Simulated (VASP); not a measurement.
# MgGaSi (P-6m2) in VASP: single point with PBE

Aim: the single point of MgGaSi with PBE.

Everything below comes from runs of VASP 6.6.1. Logs are shortened: lines on timing, memory, paths and dates and some standing lists are left out, and cuts for length are marked.

## 1. The cell of the first run

The structure is hexagonal, space group P-6m2 (No. 187). The conventional cell has a = 3.769 Å, b = 3.769 Å, c = 4.749 Å, α = 90.00°, β = 90.00°, γ = 120.00°. Within 4.2 Å of Mg (site symmetry -6m2) lie 6 Ga at 3.22 Å and 6 Si at 3.22 Å and 6 Mg at 3.77 Å. Ga (site symmetry -6m2) has 3 Si at 2.18 Å within 2.9 Å. Si (site symmetry -6m2) has 3 Ga at 2.18 Å within 2.9 Å.

## 2. Single point, PBE (Ba replaced by Mg, lengths x 0.901, strained)

The input, INCAR:

```
SYSTEM = MgGaSi
PREC     = Accurate       ! precision mode
ENCUT    = 520            ! plane-wave cutoff, eV
EDIFF    = 1E-6           ! SCF threshold, eV
ISMEAR   = 0              ! smearing method
SIGMA    = 0.1            ! smearing width, eV
LREAL    = .FALSE.        ! projectors in reciprocal space
LASPH    = .TRUE.         ! aspherical terms in the spheres
NELM     = 100            ! most SCF steps
ALGO     = Normal         ! electronic algorithm
ISIF     = 2              ! what is computed and relaxed
LWAVE    = .FALSE.        ! write WAVECAR
LCHARG   = .FALSE.        ! write CHGCAR
GGA      = PE             ! functional
NBANDS   = 16             ! bands
```

The input, KPOINTS:

```
Automatic mesh
0
G
  6 6 4
  0 0 0
```

The input, POSCAR:

```
MgGaSi
1.0
    3.7687449692      0.0000000000      0.0000000000
   -1.8843724846      3.2638288837      0.0000000000
    0.0000000000      0.0000000000      4.7486183915
Mg Ga Si
1 1 1
Direct
    0.0000000000      0.0000000000      0.0000000000
    0.3333333300      0.6666666700      0.5000000000
    0.6666666700      0.3333333300      0.5000000000
```

Potentials or basis: VASP PAW PBE potentials, release 64 (Mg, Ga_d, Si).

On the command line:

```console
> cat potpaw_PBE.64/Mg/POTCAR potpaw_PBE.64/Ga_d/POTCAR potpaw_PBE.64/Si/POTCAR > POTCAR
> mpirun -np 1 vasp_std > vasp.out
```

OUTCAR:

```text
SYSTEM = MgGaSi
   PREC = Accurate
   ENCUT = 520
   EDIFF = 1E-6
   ISMEAR = 0
   LREAL = .FALSE.
   LASPH = .TRUE.
   NELM = 100
   ISIF = 2
   GGA = PE

 ion  position               nearest neighbor table
   1  0.000  0.000  0.000-   2 3.22   3 3.22   2 3.22   3 3.22   2 3.22   2 3.22   3 3.22   3 3.22
                             3 3.22   3 3.22   2 3.22   2 3.22
   2  0.333  0.667  0.500-   3 2.18   3 2.18   3 2.18   1 3.22   1 3.22   1 3.22   1 3.22   1 3.22
                             1 3.22
   3  0.667  0.333  0.500-   2 2.18   2 2.18   2 2.18   1 3.22   1 3.22   1 3.22   1 3.22   1 3.22
                             1 3.22

  LATTYP: Found a hexagonal cell.
 ALAT       =     3.7687449692
 C/A-ratio  =     1.2599999284

  Lattice vectors:

 A1 = (   3.7687449692,   0.0000000000,   0.0000000000)
 A2 = (  -1.8843724846,   3.2638288837,   0.0000000000)
 A3 = (   0.0000000000,   0.0000000000,   4.7486183915)

Analysis of symmetry for initial positions (statically):
=====================================================================
 Subroutine PRICEL returns:
 Original cell was already a primitive cell.

 Routine SETGRP: Setting up the symmetry group for a
 hexagonal supercell.

 Subroutine GETGRP returns: Found 12 space group operations
 (whereof 12 operations were pure point group operations)
 out of a pool of 24 trial point group operations.

The static configuration has the point symmetry D_3h.

Analysis of symmetry for dynamics (positions and initial velocities):
=====================================================================
 Subroutine PRICEL returns:
 Original cell was already a primitive cell.

 Routine SETGRP: Setting up the symmetry group for a
 hexagonal supercell.

 Subroutine GETGRP returns: Found 12 space group operations
 (whereof 12 operations were pure point group operations)
 out of a pool of 24 trial point group operations.

The dynamic configuration has the point symmetry D_3h.

 Subroutine INISYM returns: Found 12 space group operations
 (whereof 12 operations are pure point group operations),
 and found     1 'primitive' translations

----------------------------------------------------------------------------------------

                                     Primitive cell

  volume of cell :      58.4106

  direct lattice vectors                    reciprocal lattice vectors
     3.768744969  0.000000000  0.000000000     0.265340321  0.153194306  0.000000000
    -1.884372485  3.263828884  0.000000000     0.000000000  0.306388612  0.000000000
     0.000000000  0.000000000  4.748618391     0.000000000  0.000000000  0.210587568

  length of vectors
     3.768744969  3.768744969  4.748618391     0.306388612  0.306388612  0.210587568

  position of ions in fractional coordinates (direct lattice)
     0.000000000  0.000000000  0.000000000
     0.333333330  0.666666670  0.500000000
     0.666666670  0.333333330  0.500000000

  ion indices of the primitive-cell ions
   primitive index   ion index
                 1           1
                 2           2
                 3           3

----------------------------------------------------------------------------------------

 KPOINTS: Automatic mesh

Automatic generation of k-mesh.
 Grid dimensions read from file:
 generate k-points for:    6    6    4

 Generating k-lattice:

  Cartesian coordinates                     Fractional coordinates (reciprocal lattice)
     0.044223387  0.025532384  0.000000000     0.166666667  0.000000000  0.000000000
     0.000000000  0.051064769  0.000000000     0.000000000  0.166666667  0.000000000
     0.000000000  0.000000000  0.052646892     0.000000000  0.000000000  0.250000000

  Length of vectors
     0.051064769  0.051064769  0.052646892

  Shift w.r.t. Gamma in fractional coordinates (k-lattice)
     0.000000000  0.000000000  0.000000000

 Subroutine IBZKPT returns following result:
 ===========================================

 Found     21 irreducible k-points:

 Following reciprocal coordinates:
            Coordinates               Weight
  0.000000  0.000000  0.000000      1.000000
  0.166667  0.000000  0.000000      6.000000
  0.333333  0.000000  0.000000      6.000000
  0.500000  0.000000  0.000000      3.000000
  0.166667  0.166667  0.000000      6.000000
  0.333333  0.166667  0.000000     12.000000
[... 13 lines left out ...]
  0.333333  0.166667  0.500000     12.000000
  0.333333  0.333333  0.500000      2.000000
   k-points           NKPTS =     21   k-points in BZ     NKDIM =     21   number of bands    NBANDS=     16
   number of dos      NEDOS =    301   number of ions     NIONS =      3
   total plane-waves  NPLWV =  28224
   dimension x,y,z NGX =    28 NGY =   28 NGZ =   36
   dimension x,y,z NGXF=    56 NGYF=   56 NGZF=   72
   ions per type =               1   1   1
   NGX,Y,Z   is equivalent  to a cutoff of  12.35, 12.35, 12.60 a.u.
   NGXF,Y,Z  is equivalent  to a cutoff of  24.70, 24.70, 25.21 a.u.
 SYSTEM =  MgGaSi
   PREC   = accura    normal or accurate (medium, high low for compatibility)
   ISTART =      0    job   : 0-new  1-cont  2-samecut
   ICHARG =      2    charge: 1-file 2-atom 10-const
   ISPIN  =      1    spin polarized calculation?
   LNONCOLLINEAR =      F non collinear calculations
   LSORBIT =      F    spin-orbit coupling
   LASPH  =      T    aspherical Exc in radial PAW
   ENCUT  =  520.0 eV  38.22 Ry    6.18 a.u.   7.01  7.01  8.83*2*pi/ulx,y,z
   NELM   =    100;   NELMIN=  2; NELMDL= -5     # of ELM steps
   EDIFF  = 0.1E-05   stopping-criterion for ELM
   LREAL  =      F    real-space projection
   EDIFFG = 0.1E-04   stopping-criterion for IOM
   NSW    =      0    number of steps for IOM
   IBRION =     -1    ionic relax: 0-MD 1-quasi-New 2-CG
   NFREE  =      0    steps in history (QN), initial steepest desc. (CG)
   ISIF   =      2    stress and relaxation
   ISYM   =      2    0-nonsym 1-usesym 2-fastsym
   POTIM  = 0.5000    time-step for ionic-motion
   TEBEG  =    0.0;   TEEND  =   0.0 temperature during run
   PSTRESS=    0.0 pullay stress
   NELECT =      19.0000    total number of electrons
   NUPDOWN=      -1.0000    fix difference up-down
   EMIN   =  10.00;   EMAX   =-10.00  energy-range for DOS
   EFERMI =   0.00;   METHOD = LEGACY
   ISMEAR =     0;   SIGMA  =   0.10  broadening in eV -4-tet -1-fermi 0-gaus
   EFERMI_NEDOS =   21; number of points for ismear=-14 and -15
   IALGO  =     38    algorithm
   IMIX   =      4    mixing-type and parameters
     AMIX     =   0.40;   BMIX     =  1.00
     AMIX_MAG =   1.60;   BMIX_MAG =  1.00
  volume/ion in A,a.u.               =      19.47       131.39
  Fermi-wavevector in a.u.,A,eV,Ry     =   1.125889  2.127622 17.247098  1.267626
  Thomas-Fermi vector in A             =   2.262568
   LORBIT       =      0    0 simple, 1 ext, 2 COOP (PROOUT), +10 PAW based schemes
   GGA     = PE    functional components
   LHFCALC =     F    Hartree Fock is set to
   AEXX    =    0.0000 exact exchange contribution
   IVDW    =     0    specifies the selected vdW correction
   LEPSILON=     F    determine dielectric tensor
   LRPA    =     F    only Hartree local field effects (RPA)
 non-spin polarized calculation
 Gauss-broadening in eV      SIGMA  =   0.10
  energy-cutoff  :      520.00
  volume of cell :       58.41
 maximum number of plane-waves:      1596
 NGX is ok and might be reduce to    28
   NGX = 13   NGY = 13   NGZ = 17

 number of electron      19.0000002 magnetization

 Free energy of the ion-electron system (eV)
  ---------------------------------------------------
  ext. energy  EPLUGINS =         0.00000000
  ---------------------------------------------------
  free energy    TOTEN  =        -8.79430371 eV

  energy without entropy =       -8.79113703  energy(sigma->0) =       -8.79272037

 E-fermi :   5.0922     XC(G=0):  -9.7014

 val. band max:        5.0666233054   @ k =   0.0000   0.0000   0.5000
 cond. band min:       5.1543821768   @ k =   0.3333   0.0000   0.5000
 fundamental gap:      0.0877588713
 Fermi energy:         5.0922233928

 k-point     1 :       0.0000    0.0000    0.0000
  band No.  band energies     occupation
      1     -10.0725      2.00000
      2     -10.0682      2.00000
      3     -10.0682      2.00000
      4      -9.8955      2.00000
      5      -9.8955      2.00000
      6      -6.4483      2.00000
[... 8 lines left out ...]
     15      12.9975      0.00000
     16      14.5021      0.00000

 k-point     2 :       0.1667    0.0000    0.0000
  band No.  band energies     occupation
      1     -10.0926      2.00000
      2     -10.0501      2.00000
      3     -10.0302      2.00000
      4      -9.9042      2.00000
      5      -9.8975      2.00000
      6      -6.0950      2.00000
[... 8 lines left out ...]
     15      12.8765      0.00000
     16      13.5152      0.00000

 k-point     3 :       0.3333    0.0000    0.0000
  band No.  band energies     occupation
      1     -10.1142      2.00000
      2     -10.0136      2.00000
      3      -9.9783      2.00000
      4      -9.9213      2.00000
      5      -9.9014      2.00000
      6      -5.0336      2.00000
[... 8 lines left out ...]
     15      12.2828      0.00000
     16      12.5414      0.00000

 k-point     4 :       0.5000    0.0000    0.0000
  band No.  band energies     occupation
      1     -10.1244      2.00000
      2      -9.9950      2.00000
      3      -9.9554      2.00000
      4      -9.9297      2.00000
      5      -9.9034      2.00000
      6      -3.7451      2.00000
[... 8 lines left out ...]
     15      12.1744      0.00000
     16      12.2026      0.00000

 k-point     5 :       0.1667    0.1667    0.0000
  band No.  band energies     occupation
      1     -10.0992      2.00000
      2     -10.0362      2.00000
      3      -9.9872      2.00000
      4      -9.9155      2.00000
      5      -9.9020      2.00000
      6      -5.3839      2.00000
[... 8 lines left out ...]
     15      10.5872      0.00000
     16      11.7881      0.00000

 k-point     6 :       0.3333    0.1667    0.0000
  band No.  band energies     occupation
      1     -10.1053      2.00000
      2     -10.0109      2.00000
      3      -9.9598      2.00000
      4      -9.9255      2.00000
      5      -9.9076      2.00000
      6      -4.0189      2.00000
[... 8 lines left out ...]
     15      10.5850      0.00000
     16      12.7573      0.00000
[... 210 lines left out ...]
 k-point    18 :       0.5000    0.0000    0.5000
  band No.  band energies     occupation
      1     -10.1233      2.00000
      2      -9.9950      2.00000
      3      -9.9519      2.00000
      4      -9.9335      2.00000
      5      -9.9046      2.00000
      6      -3.5068      2.00000
[... 8 lines left out ...]
     15      13.1195      0.00000
     16      13.8318      0.00000

 k-point    19 :       0.1667    0.1667    0.5000
  band No.  band energies     occupation
      1     -10.0983      2.00000
      2     -10.0358      2.00000
      3      -9.9849      2.00000
      4      -9.9182      2.00000
      5      -9.9033      2.00000
      6      -5.0870      2.00000
[... 8 lines left out ...]
     15      11.7724      0.00000
     16      13.3090      0.00000

 k-point    20 :       0.3333    0.1667    0.5000
  band No.  band energies     occupation
      1     -10.1043      2.00000
      2     -10.0106      2.00000
      3      -9.9566      2.00000
      4      -9.9288      2.00000
      5      -9.9092      2.00000
      6      -3.7549      2.00000
[... 8 lines left out ...]
     15      13.0479      0.00000
     16      13.0862      0.00000

 k-point    21 :       0.3333    0.3333    0.5000
  band No.  band energies     occupation
      1     -10.0870      2.00000
      2     -10.0144      2.00000
      3      -9.9560      2.00000
      4      -9.9247      2.00000
      5      -9.9187      2.00000
      6      -2.6073      2.00000
[... 8 lines left out ...]
     15      13.0690      0.00000
     16      13.6861      0.00000

------------------------ aborting loop because EDIFF is reached ----------------------------------------

  FORCE on cell =-STRESS in cart. coord.  units (eV):
  Direction    XX          YY          ZZ          XY          YZ          ZX
  --------------------------------------------------------------------------------------
  -------------------------------------------------------------------------------------
  Total        7.6748725      7.6748725     -2.2664023      0.0000000      0.0000000      0.0000000
  in kB      210.5185392    210.5185392    -62.1664675      0.0000000      0.0000000      0.0000000
  external PRESSURE =     119.6235370 kB  Pullay stress =       0.0000000 kB

 VOLUME and BASIS-vectors are now :
 -----------------------------------------------------------------------------
  energy-cutoff  :      520.00
  volume of cell :       58.41
      direct lattice vectors                 reciprocal lattice vectors
     3.768744969  0.000000000  0.000000000     0.265340321  0.153194306  0.000000000
    -1.884372485  3.263828884  0.000000000     0.000000000  0.306388612  0.000000000
     0.000000000  0.000000000  4.748618391     0.000000000  0.000000000  0.210587568

 POSITION                                       TOTAL-FORCE (eV/Angst)
 -----------------------------------------------------------------------------------
      0.00000      0.00000      0.00000         0.000000     -0.000000      0.000000
     -0.00000      2.17589      2.37431         0.000000     -0.000000      0.000000
      1.88437      1.08794      2.37431        -0.000000      0.000000      0.000000
 -----------------------------------------------------------------------------------
    total drift:                                0.000015     -0.000009      0.000000

  FREE ENERGIE OF THE ION-ELECTRON SYSTEM (eV)
  ---------------------------------------------------
  free  energy   TOTEN  =        -8.7943037101 eV

  energy  without entropy=       -8.7911370289  energy(sigma->0) =       -8.79272037
```

It took 22 s on 1 thread of AMD EPYC 7R13 (Zen 3), shared host; peak memory 0.15 GiB.

What came out:

```yaml
Free_energy: -8.7943 eV
Pressure: 12.0 GPa
Band_gap_on_the_k_mesh: zero (an odd number of electrons rules out a gap without spin polarisation)
```

Caveat: the cell differs from its parent crystal (Ba replaced by Mg, lengths x 0.901, strained); the stress differs along the axes, from -6 to 21 GPa.
